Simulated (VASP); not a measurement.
# YTl (Pm-3m) in VASP: further runs

Runs on YTl. Level: PBEsol. Tasks: relaxation of the atoms.

Program: VASP 6.6.1. These are calculated values, not measurements. Logs are shortened: lines on timing, memory, paths and dates and some standing lists are left out, and cuts for length are marked.

## Step 1: The cell of the first run

The structure is cubic, space group Pm-3m (No. 221). Conventional cell: a = 3.432 Å, b = 3.432 Å, c = 3.432 Å, α = 90.00°, β = 90.00°, γ = 90.00°. Within 3.9 Å of Y (site symmetry m-3m) lie 8 Tl at 2.97 Å and 6 Y at 3.43 Å. Within 3.9 Å of Tl (site symmetry m-3m) lie 8 Y at 2.97 Å and 6 Tl at 3.43 Å.

## Step 2: Relaxation of the atoms, PBEsol

INCAR reads:

```
SYSTEM = YTl
PREC     = Accurate       ! precision mode
ENCUT    = 520            ! plane-wave cutoff, eV
EDIFF    = 1E-7           ! SCF threshold, eV
ISMEAR   = -1             ! smearing method
SIGMA    = 0.05           ! smearing width, eV
LREAL    = .False.        ! projectors in reciprocal space
LASPH    = .True.         ! aspherical terms in the spheres
NELM     = 60             ! most SCF steps
ALGO     = Normal         ! electronic algorithm
ISIF     = 2              ! what is computed and relaxed
LWAVE    = .False.        ! write WAVECAR
LCHARG   = .False.        ! write CHGCAR
GGA      = PS             ! functional
IBRION   = 2              ! ionic algorithm
NSW      = 50             ! ionic steps
EDIFFG   = -0.01          ! ionic threshold
```

KPOINTS reads:

```
Automatic mesh
0
Gamma
  10 10 10
  0 0 0
```

POSCAR reads:

```
YTl
1.0
    3.4321802195      0.0000000000      0.0000000000
    0.0000000000      3.4321802195      0.0000000000
    0.0000000000      0.0000000000      3.4321802195
Y Tl
1 1
Direct
    0.5000000000      0.5000000000      0.5000000000
    0.0000000000      0.0000000000      0.0000000000
```

Potentials or basis: VASP PAW PBE potentials, release 64 (Y_sv, Tl_d).

Launch:

```sh
cat potpaw_PBE.64/Y_sv/POTCAR potpaw_PBE.64/Tl_d/POTCAR > POTCAR
mpirun -np 1 vasp_std > vasp.out
```

OUTCAR:

```text
SYSTEM = YTl
   PREC = Accurate
   ENCUT = 520
   EDIFF = 1E-7
   ISMEAR = -1
   LREAL = .False.
   LASPH = .True.
   NELM = 60
   ISIF = 2
   GGA = PS
   IBRION = 2
   NSW = 50
   EDIFFG = -0.01

 ion  position               nearest neighbor table
   1  0.500  0.500  0.500-   2 2.97   2 2.97   2 2.97   2 2.97   2 2.97   2 2.97   2 2.97   2 2.97

   2  0.000  0.000  0.000-   1 2.97   1 2.97   1 2.97   1 2.97   1 2.97   1 2.97   1 2.97   1 2.97

  LATTYP: Found a simple cubic cell.
 ALAT       =     3.4321802195

  Lattice vectors:

 A1 = (   3.4321802195,   0.0000000000,   0.0000000000)
 A2 = (   0.0000000000,   3.4321802195,   0.0000000000)
 A3 = (   0.0000000000,   0.0000000000,   3.4321802195)

Analysis of symmetry for initial positions (statically):
=====================================================================
 Subroutine PRICEL returns:
 Original cell was already a primitive cell.

 Routine SETGRP: Setting up the symmetry group for a
 simple cubic supercell.

 Subroutine GETGRP returns: Found 48 space group operations
 (whereof 48 operations were pure point group operations)
 out of a pool of 48 trial point group operations.

The static configuration has the point symmetry O_h .

Analysis of symmetry for dynamics (positions and initial velocities):
=====================================================================
 Subroutine PRICEL returns:
 Original cell was already a primitive cell.

 Routine SETGRP: Setting up the symmetry group for a
 simple cubic supercell.

 Subroutine GETGRP returns: Found 48 space group operations
 (whereof 48 operations were pure point group operations)
 out of a pool of 48 trial point group operations.

The dynamic configuration has the point symmetry O_h .

 Subroutine INISYM returns: Found 48 space group operations
 (whereof 48 operations are pure point group operations),
 and found     1 'primitive' translations

----------------------------------------------------------------------------------------

                                     Primitive cell

  volume of cell :      40.4306

  direct lattice vectors                    reciprocal lattice vectors
     3.432180220  0.000000000  0.000000000     0.291359992  0.000000000  0.000000000
     0.000000000  3.432180220  0.000000000     0.000000000  0.291359992  0.000000000
     0.000000000  0.000000000  3.432180220     0.000000000  0.000000000  0.291359992

  length of vectors
     3.432180220  3.432180220  3.432180220     0.291359992  0.291359992  0.291359992

  position of ions in fractional coordinates (direct lattice)
     0.500000000  0.500000000  0.500000000
     0.000000000  0.000000000  0.000000000

  ion indices of the primitive-cell ions
   primitive index   ion index
                 1           1
                 2           2

----------------------------------------------------------------------------------------

 KPOINTS: Automatic mesh

Automatic generation of k-mesh.
 Grid dimensions read from file:
 generate k-points for:   10   10   10

 Generating k-lattice:

  Cartesian coordinates                     Fractional coordinates (reciprocal lattice)
     0.029135999  0.000000000  0.000000000     0.100000000  0.000000000  0.000000000
     0.000000000  0.029135999  0.000000000     0.000000000  0.100000000  0.000000000
     0.000000000  0.000000000  0.029135999     0.000000000  0.000000000  0.100000000

  Length of vectors
     0.029135999  0.029135999  0.029135999

  Shift w.r.t. Gamma in fractional coordinates (k-lattice)
     0.000000000  0.000000000  0.000000000

 Subroutine IBZKPT returns following result:
 ===========================================

 Found     56 irreducible k-points:

 Following reciprocal coordinates:
            Coordinates               Weight
  0.000000  0.000000  0.000000      1.000000
  0.100000  0.000000  0.000000      6.000000
  0.200000  0.000000  0.000000      6.000000
  0.300000  0.000000  0.000000      6.000000
  0.400000  0.000000  0.000000      6.000000
  0.500000  0.000000  0.000000      3.000000
[... 16 lines left out ...]
  0.200000  0.100000  0.100000     24.000000
  0.300000  0.100000  0.100000     24.000000
 [... further k-points ...]
   k-points           NKPTS =     56   k-points in BZ     NKDIM =     56   number of bands    NBANDS=     16
   number of dos      NEDOS =    301   number of ions     NIONS =      2
   total plane-waves  NPLWV =  21952
   dimension x,y,z NGX =    28 NGY =   28 NGZ =   28
   dimension x,y,z NGXF=    56 NGYF=   56 NGZF=   56
   ions per type =               1   1
   NGX,Y,Z   is equivalent  to a cutoff of  13.56, 13.56, 13.56 a.u.
   NGXF,Y,Z  is equivalent  to a cutoff of  27.12, 27.12, 27.12 a.u.
 SYSTEM =  YTl
   PREC   = accura    normal or accurate (medium, high low for compatibility)
   ISTART =      0    job   : 0-new  1-cont  2-samecut
   ICHARG =      2    charge: 1-file 2-atom 10-const
   ISPIN  =      1    spin polarized calculation?
   LNONCOLLINEAR =      F non collinear calculations
   LSORBIT =      F    spin-orbit coupling
   LASPH  =      T    aspherical Exc in radial PAW
   ENCUT  =  520.0 eV  38.22 Ry    6.18 a.u.   6.38  6.38  6.38*2*pi/ulx,y,z
   NELM   =     60;   NELMIN=  2; NELMDL= -5     # of ELM steps
   EDIFF  = 0.1E-06   stopping-criterion for ELM
   LREAL  =      F    real-space projection
   EDIFFG = -.1E-01   stopping-criterion for IOM
   NSW    =     50    number of steps for IOM
   IBRION =      2    ionic relax: 0-MD 1-quasi-New 2-CG
   NFREE  =      1    steps in history (QN), initial steepest desc. (CG)
   ISIF   =      2    stress and relaxation
   ISYM   =      2    0-nonsym 1-usesym 2-fastsym
   POTIM  = 0.5000    time-step for ionic-motion
   TEBEG  =    0.0;   TEEND  =   0.0 temperature during run
   PSTRESS=    0.0 pullay stress
   NELECT =      24.0000    total number of electrons
   NUPDOWN=      -1.0000    fix difference up-down
   EMIN   =  10.00;   EMAX   =-10.00  energy-range for DOS
   EFERMI =   0.00;   METHOD = LEGACY
   ISMEAR =    -1;   SIGMA  =   0.05  broadening in eV -4-tet -1-fermi 0-gaus
   EFERMI_NEDOS =   21; number of points for ismear=-14 and -15
   IALGO  =     38    algorithm
   IMIX   =      4    mixing-type and parameters
     AMIX     =   0.40;   BMIX     =  1.00
     AMIX_MAG =   1.60;   BMIX_MAG =  1.00
  volume/ion in A,a.u.               =      20.22       136.42
  Fermi-wavevector in a.u.,A,eV,Ry     =   1.375863  2.600004 25.755811  1.892999
  Thomas-Fermi vector in A             =   2.501160
   LORBIT       =      0    0 simple, 1 ext, 2 COOP (PROOUT), +10 PAW based schemes
   GGA     = PS    functional components
   LHFCALC =     F    Hartree Fock is set to
   AEXX    =    0.0000 exact exchange contribution
   IVDW    =     0    specifies the selected vdW correction
   LEPSILON=     F    determine dielectric tensor
   LRPA    =     F    only Hartree local field effects (RPA)
 conjugate gradient relaxation of ions
 non-spin polarized calculation
  energy-cutoff  :      520.00
  volume of cell :       40.43
 maximum number of plane-waves:      1108
 NGX is ok and might be reduce to    28
   NGX = 13   NGY = 13   NGZ = 13

 number of electron      23.9999994 magnetization

 Free energy of the ion-electron system (eV)
  ---------------------------------------------------
  ext. energy  EPLUGINS =         0.00000000
  ---------------------------------------------------
  free energy    TOTEN  =        -9.55427194 eV

  energy without entropy =       -9.54804170  energy(sigma->0) =       -9.55115682

 E-fermi :   8.3738     XC(G=0): -11.9449

 val. band max:        8.3021883681   @ k =   0.4000   0.1000   0.1000
 cond. band min:       8.4101843880   @ k =   0.5000   0.5000   0.3000
 fundamental gap:      0.1079960199
 Fermi energy:         8.3738485678

 k-point     1 :       0.0000    0.0000    0.0000
  band No.  band energies     occupation
      1     -33.6720      2.00000
      2     -13.6222      2.00000
      3     -13.6222      2.00000
      4     -13.6222      2.00000
      5      -4.0245      2.00000
      6      -4.0245      2.00000
[... 8 lines left out ...]
     15      12.5643      0.00000
     16      13.1801      0.00000

 k-point     2 :       0.1000    0.0000    0.0000
  band No.  band energies     occupation
      1     -33.6675      2.00000
      2     -13.6873      2.00000
      3     -13.6197      2.00000
      4     -13.6197      2.00000
      5      -4.0142      2.00000
      6      -3.9675      2.00000
[... 8 lines left out ...]
     15      12.0305      0.00000
     16      13.1452      0.00000

 k-point     3 :       0.2000    0.0000    0.0000
  band No.  band energies     occupation
      1     -33.6558      2.00000
      2     -13.8528      2.00000
      3     -13.6131      2.00000
      4     -13.6131      2.00000
      5      -3.9868      2.00000
      6      -3.8187      2.00000
[... 8 lines left out ...]
     15      11.6667      0.00000
     16      13.0547      0.00000

 k-point     4 :       0.3000    0.0000    0.0000
  band No.  band energies     occupation
      1     -33.6412      2.00000
      2     -14.0487      2.00000
      3     -13.6050      2.00000
      4     -13.6050      2.00000
      5      -3.9526      2.00000
      6      -3.6366      2.00000
[... 8 lines left out ...]
     15      12.3600      0.00000
     16      12.9445      0.00000
[... 324 lines left out ...]
 k-point    22 :       0.1000    0.1000    0.1000
  band No.  band energies     occupation
      1     -33.6587      2.00000
      2     -13.7005      2.00000
      3     -13.6684      2.00000
      4     -13.6684      2.00000
      5      -3.9256      2.00000
      6      -3.9256      2.00000
[... 8 lines left out ...]
     15      11.4856      0.00000
     16      14.2636      0.00000

 k-point    23 :       0.2000    0.1000    0.1000
  band No.  band energies     occupation
      1     -33.6473      2.00000
      2     -13.8417      2.00000
      3     -13.6713      2.00000
      4     -13.6614      2.00000
      5      -3.9043      2.00000
      6      -3.7785      2.00000
[... 8 lines left out ...]
     15      11.7879      0.00000
     16      13.5075      0.00000

 k-point    24 :       0.3000    0.1000    0.1000
  band No.  band energies     occupation
      1     -33.6330      2.00000
      2     -14.0286      2.00000
      3     -13.6546      2.00000
      4     -13.6528      2.00000
      5      -3.8776      2.00000
      6      -3.6044      2.00000
[... 8 lines left out ...]
     15      12.2062      0.00000
     16      13.2281      0.00000

 [... further k-points ...]

------------------------ aborting loop because EDIFF is reached ----------------------------------------

  FORCE on cell =-STRESS in cart. coord.  units (eV):
  Direction    XX          YY          ZZ          XY          YZ          ZX
  --------------------------------------------------------------------------------------
  -------------------------------------------------------------------------------------
  Total        7.1899120      7.1899120      7.1899120      0.0000000      0.0000000      0.0000000
  in kB      284.9206374    284.9206374    284.9206374      0.0000000      0.0000000      0.0000000
  external PRESSURE =     284.9206374 kB  Pullay stress =       0.0000000 kB

 VOLUME and BASIS-vectors are now :
 -----------------------------------------------------------------------------
  energy-cutoff  :      520.00
  volume of cell :       40.43
      direct lattice vectors                 reciprocal lattice vectors
     3.432180220  0.000000000  0.000000000     0.291359992  0.000000000  0.000000000
     0.000000000  3.432180220  0.000000000     0.000000000  0.291359992  0.000000000
     0.000000000  0.000000000  3.432180220     0.000000000  0.000000000  0.291359992

 POSITION                                       TOTAL-FORCE (eV/Angst)
 -----------------------------------------------------------------------------------
      1.71609      1.71609      1.71609         0.000000      0.000000      0.000000
      0.00000      0.00000      0.00000         0.000000      0.000000      0.000000
 -----------------------------------------------------------------------------------
    total drift:                                0.000000      0.000000      0.000000

  FREE ENERGIE OF THE ION-ELECTRON SYSTEM (eV)
  ---------------------------------------------------
  free  energy   TOTEN  =        -9.5542719446 eV

  energy  without entropy=       -9.5480417021  energy(sigma->0) =       -9.55115682

 reached required accuracy - stopping structural energy minimisation
```

Wall time 49 s (1 thread of AMD EPYC (Zen 3), shared host); peak memory 0.17 GiB.

What came out:

| Item | Value |
| --- | --- |
| Free energy | -9.5543 eV |
| Pressure after relaxing | 28.5 GPa |
| Band gap on the k mesh | zero (bands 12 and 13 overlap by 3.45 eV) |

Final structure:
```cif
data_structure
_symmetry_space_group_name_H-M 'P 1'
_symmetry_Int_Tables_number 1
_cell_length_a 3.4322
_cell_length_b 3.4322
_cell_length_c 3.4322
_cell_angle_alpha 90.000
_cell_angle_beta 90.000
_cell_angle_gamma 90.000
_cell_volume 40.43
loop_
_atom_site_label
_atom_site_type_symbol
_atom_site_fract_x
_atom_site_fract_y
_atom_site_fract_z
_atom_site_occupancy
Y1 Y 0.50000 0.50000 0.50000 1
Tl1 Tl 0.00000 0.00000 0.00000 1
```

Levels at points of the mesh, in eV from the Fermi level:
```csv
k point,band 9,band 10,band 11,band 12,band 13,band 14,band 15,band 16
"(0.00, 0.00, 0.00)",-11.84,-10.32,-0.14,-0.14,4.19,4.19,4.19,4.81
"(0.50, 0.00, 0.00)",-11.79,-7.04,-4.81,-0.30,0.67,0.67,4.45,6.18
"(0.50, 0.50, 0.00)",-11.43,-6.91,-1.29,-1.29,0.31,3.29,3.29,6.29
"(0.50, 0.50, 0.50)",-11.41,-3.82,-3.38,-3.38,-3.38,6.25,6.25,6.25
```

Caveat: the relaxation stopped at its first step, so nothing moved; the PAW data sets were made with another functional, which shifts forces and pressure a little; spin-orbit coupling is left out, which moves the levels of the heavy elements.

## Step 3: Relaxation of the atoms, PBEsol

This run uses another cell than the first one, of 26.95 Å³/atom.

INCAR reads:

```
ALGO = Normal ; EDIFF = 1E-7
EDIFFG = -0.01 ; ENCUT = 520
GGA = PS ; IBRION = 2
ISIF = 2 ; ISMEAR = -1
LASPH = T ; LCHARG = F
LREAL = F ; LWAVE = F
NELM = 80 ; NSW = 50
PREC = Accurate ; SIGMA = 0.05
```

KPOINTS reads:

```
k-points
0
Gamma
  10 10 10
```

POSCAR reads:

```
YTl
1.0
    3.7776031300      0.0000000000      0.0000000000
    0.0000000000      3.7776031300      0.0000000000
    0.0000000000      0.0000000000      3.7776031300
Y Tl
1 1
Direct
    0.5000000000      0.5000000000      0.5000000000
    0.0000000000      0.0000000000      0.0000000000
```

Potentials or basis: VASP PAW PBE potentials, release 64 (Y_sv, Tl_d).

Launch:

```sh
cat potpaw_PBE.64/Y_sv/POTCAR potpaw_PBE.64/Tl_d/POTCAR > POTCAR
mpirun -np 1 vasp_std > vasp.out
```

It took 57 s on 1 thread of AMD EPYC (Zen 3), shared host; peak memory 0.18 GiB.

The run converged. Its results:

| Item | Value |
| --- | --- |
| Free energy | -10.3658 eV |
| Pressure after relaxing | -1.9 GPa |
| Band gap on the k mesh | zero (bands 12 and 13 overlap by 2.67 eV) |

Final structure:
```yaml
crystal:
  lattice:
    - [3.77760, 0.00000, 0.00000]
    - [0.00000, 3.77760, 0.00000]
    - [0.00000, 0.00000, 3.77760]
  atoms:
    - { symbol: Y, position: [0.50000, 0.50000, 0.50000] }
    - { symbol: Tl, position: [0.00000, 0.00000, 0.00000] }
```

Levels at points of the mesh, in eV from the Fermi level:
| k point | band 10 | band 11 | band 12 | band 13 | band 14 | band 15 |
| --- | --- | --- | --- | --- | --- | --- |
| (0.00, 0.00, 0.00) | -8.92 | -0.11 | -0.11 | 3.06 | 3.06 | 3.06 |
| (0.50, 0.00, 0.00) | -6.82 | -4.08 | 0.04 | 0.62 | 0.62 | 3.35 |
| (0.50, 0.50, 0.00) | -6.30 | -1.42 | -1.42 | -0.11 | 2.34 | 2.34 |
| (0.50, 0.50, 0.50) | -4.32 | -2.43 | -2.43 | -2.43 | 4.17 | 4.17 |

Caveat: the relaxation stopped at its first step, so nothing moved; the PAW data sets were made with another functional, which shifts forces and pressure a little; spin-orbit coupling is left out, which moves the levels of the heavy elements.

The gap in the log of VASP goes by the Fermi energy; the results here count the filled bands.